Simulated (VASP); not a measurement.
**A VASP 6.6.1 single-point calculation on TePb**

INCAR

```
LCHARG = .FALSE.
METAGGA = M06L
NELM = 100
ISIF = 2
LREAL = .FALSE.
SIGMA = 0.02
NSW = 0
TIME = 0.2
EDIFF = 1E-7
IBRION = -1
LASPH = .TRUE.
ISMEAR = -1
ENCUT = 520
LWAVE = .FALSE.
ALGO = Damped
PREC = Accurate
NBANDS = 17
```

KPOINTS

```
KPOINTS created by Atomic Simulation Environment
0
Gamma
8 8 8
0 0 0
```

POSCAR

```
Te Pb
 1.0000000000000000
     0.0000000000000000    3.2678555507999998    3.3230823096000002
     3.2678555507999998    0.0000000000000000    3.3230823096000002
     3.2678555507999998    3.2678555507999998    0.0000000000000000
 Te  Pb
   1   1
Cartesian
  3.2678555507999993  3.2678555507999993  3.3230823095999997
  0.0000000000000000  0.0000000000000000  0.0000000000000000
```

The recommended PBE PAW datasets give the neutral cell 20 valence electrons.

Command

```
mpirun -np 1 vasp_std
```

OSZICAR

```
N       E                     dE             d eps       ncg     rms           ort
DAV:   1    -0.873712081196E+08   -0.87371E+08   -0.81333E+08  1003   0.423E+06
DAV:   2    -0.911134414259E+08   -0.37422E+07   -0.35948E+07  1003   0.106E+07
DAV:   3    -0.914486117087E+08   -0.33517E+06   -0.32949E+06  1003   0.265E+06
DAV:   4    -0.915082044746E+08   -0.59593E+05   -0.58345E+05  1003   0.749E+05
DAV:   5    -0.915265268651E+08   -0.18322E+05   -0.17852E+05  1003   0.352E+05
```

Standard output (part)

```
POSCAR found type information on POSCAR TePb
 POSCAR found :  2 types and       2 ions
 LDA part: xc-table for (None), standard interpolation
 POSCAR, INCAR and KPOINTS ok, starting setup
 WAVECAR not read
 entering main loop
|                     _     ____    _    _    _____     _                     |
|                    | |   | |_) | | |  | | | |  __    | |                    |
|                    |_|   |  _ <  | |  | | | | |_ |   |_|                    |
|                     _    | |_) | | |__| | | |__| |    _                     |
|     EDWAV: internal error, the gradient is not orthogonal 4 8 -3.027e-4     |
|     If you are not a developer, you should not encounter this problem.      |
|     Please submit a bug report.                                             |
```

VASP stopped with an error.

The run took about 90 s on one core of a shared host (Intel Xeon Platinum 8488C) and held 0.3 GiB at most.
